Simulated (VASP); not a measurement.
Write the native input for VASP 6.6.1 that does the following.

```
Task                   : work function
Functional             : PBE
Potentials or basis    : VASP PAW PBE potentials, release 64 (N, Co, Mn_pv)
Cutoff                 : 520 eV
k mesh                 : 10 × 10 × 1
Occupations            : gaussian, width 0.05 eV
Spin                   : collinear spin, ferromagnetic start
Starting moments       : [0.0, 0.0, 0.0, 0.0, 0.0, 0.0, 2.0, 2.0, 2.0, 4.0, 4.0, 4.0] μB
Dipole correction      : yes
Further INCAR settings : ALGO = Normal; EDIFF = 1e-06
```

The structure of MnCoN2 lies in POSCAR:

```
MnCoN2
1.0
    2.9948252346      0.0000000000      0.0000000000
   -1.4974126174      2.5935947331      0.0000000000
    0.0000000000      0.0000000000     27.8336466098
N Co Mn
6 3 3
Direct
    0.6666666667      0.3333333333      0.2694580450
    0.0000000000      0.0000000000      0.3594368343
    0.3333333333      0.6666666667      0.4441434910
    0.6666666667      0.3333333333      0.5341222803
    0.0000000000      0.0000000000      0.6188289371
    0.3333333333      0.6666666667      0.7088077263
    0.0000000000      0.0000000000      0.2915788962
    0.6666666667      0.3333333333      0.4662643423
    0.3333333333      0.6666666667      0.6409497883
    0.3333333333      0.6666666667      0.3811710629
    0.0000000000      0.0000000000      0.5558565090
    0.6666666667      0.3333333333      0.7305419550
```

The cell isn't the ideal one: the (0 0 1) slab of MnCoN2, cut from the database cell, not relaxed.

The input as run:

INCAR

```
SYSTEM = MnCoN2
  PREC = Accurate
  ENCUT = 520
  EDIFF = 1E-6
  ISMEAR = 0
  SIGMA = 0.05
  LREAL = .FALSE.
  LASPH = .TRUE.
  NELM = 120
  ALGO = Normal
  ISIF = 2
  LWAVE = .FALSE.
  LCHARG = .TRUE.
  ISPIN = 2
  MAGMOM = 0 0 0 0 0 0 2 2 2 4 4 4
  LORBIT = 11
  LMAXMIX = 4
  LDIPOL = .TRUE.
  IDIPOL = 3
  DIPOL = 0.5 0.5 0.500
  GGA = PE
  LELF = .TRUE.
  LVHAR = .TRUE.
  LVACPOTAV = .TRUE.
```

KPOINTS

```
Automatic mesh
0
G
  10 10 1
  0 0 0
```

Potentials or basis: VASP PAW PBE potentials, release 64 (N, Co, Mn_pv).

Run with:

```sh
$ cat potpaw_PBE.64/N/POTCAR potpaw_PBE.64/Co/POTCAR potpaw_PBE.64/Mn_pv/POTCAR > POTCAR
$ mpirun -np 1 vasp_std > vasp.out
```

Results of the run:

| Quantity | Value |
| --- | --- |
| Largest force | 1.231 eV/Å |
| Band gap on the k mesh | none (metal or under the smearing width) |
| Net moment | 2.83 μB per cell |
| Site moments | N +0.01, -0.01, +0.00, -0.08; Co -0.04, -0.18, -0.12; Mn +0.29, +0.43, +2.43 μB |
| Valence electrons inside the program's atomic spheres | N 3.58, 3.74, 3.73, 3.75; Co 8.51, 8.60, 8.59; Mn 12.22, 11.88 |
| Work function of the upper face | 4.29 eV |
| Work function of the lower face | 5.87 eV |

Caveat: only a ferromagnetic start was run, and an antiferromagnetic order may lie lower in energy.

Wall time 47 min on 1 thread of Intel(R) Xeon(R) Platinum 8375C CPU @ 2.90GHz (Ice Lake), with other jobs on the host, peak memory 0.6 GiB.
